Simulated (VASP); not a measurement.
A run of VASP 6.6.1 is set up as follows.

POSCAR

```
La3Zn
1.0
    4.9541858327      0.0000000000      0.0000000000
    0.0000000000      4.9541858327      0.0000000000
    0.0000000000      0.0000000000      4.9541858327
La Zn
3 1
Direct
    0.0000000000      0.5000000000      0.5000000000
    0.5000000000      0.0000000000      0.5000000000
    0.5000000000      0.5000000000      0.0000000000
    0.0000000000      0.0000000000      0.0000000000
```

INCAR.step1

```
SYSTEM = La3Zn
ALGO = Normal
EDIFF = 1E-4
ENCUT = 520
GGA = PE
ISMEAR = -1
LASPH = .TRUE.
LCHARG = .FALSE.
LREAL = .FALSE.
LWAVE = .TRUE.
NBANDS = 30
NELM = 60
PREC = Accurate
SIGMA = 0.1
```

INCAR.step2

```
SYSTEM = La3Zn
ALGO = Normal
EDIFF = 1E-6
ENCUT = 520
ISIF = 2
ISMEAR = -1
ISTART = 1
LASPH = .TRUE.
LCHARG = .FALSE.
LMIXTAU = .TRUE.
LREAL = .FALSE.
LWAVE = .FALSE.
METAGGA = R2SCAN
NBANDS = 30
NELM = 60
PREC = Accurate
SIGMA = 0.1
```

File KPOINTS:

```
k-points
0
G
  4 4 4
  0 0 0
```

Potentials or basis: VASP PAW PBE potentials, release 64 (La, Zn).

Launch:

```bash
$ cat potpaw_PBE.64/La/POTCAR potpaw_PBE.64/Zn/POTCAR > POTCAR
$ cp INCAR.step1 INCAR
$ mpirun -np 1 vasp_std > vasp.out
$ cp INCAR.step2 INCAR
$ mpirun -np 1 vasp_std > vasp.out
```

(1) Estimate the pressure.

(2) Predict the band gap on the k mesh.

Results:

(1) 0.1 GPa.

(2) zero (an odd number of electrons rules out a gap without spin polarisation).

Caveat: the PAW data sets were made with another functional, which shifts forces and pressure a little; spin-orbit coupling is left out, which moves the levels of the heavy elements.

Timing: the r2SCAN single point behind this (4 atoms in its input) needed 80 s on one MPI rank of Intel Xeon 6975P-C (Granite Rapids). The host was shared with other jobs.
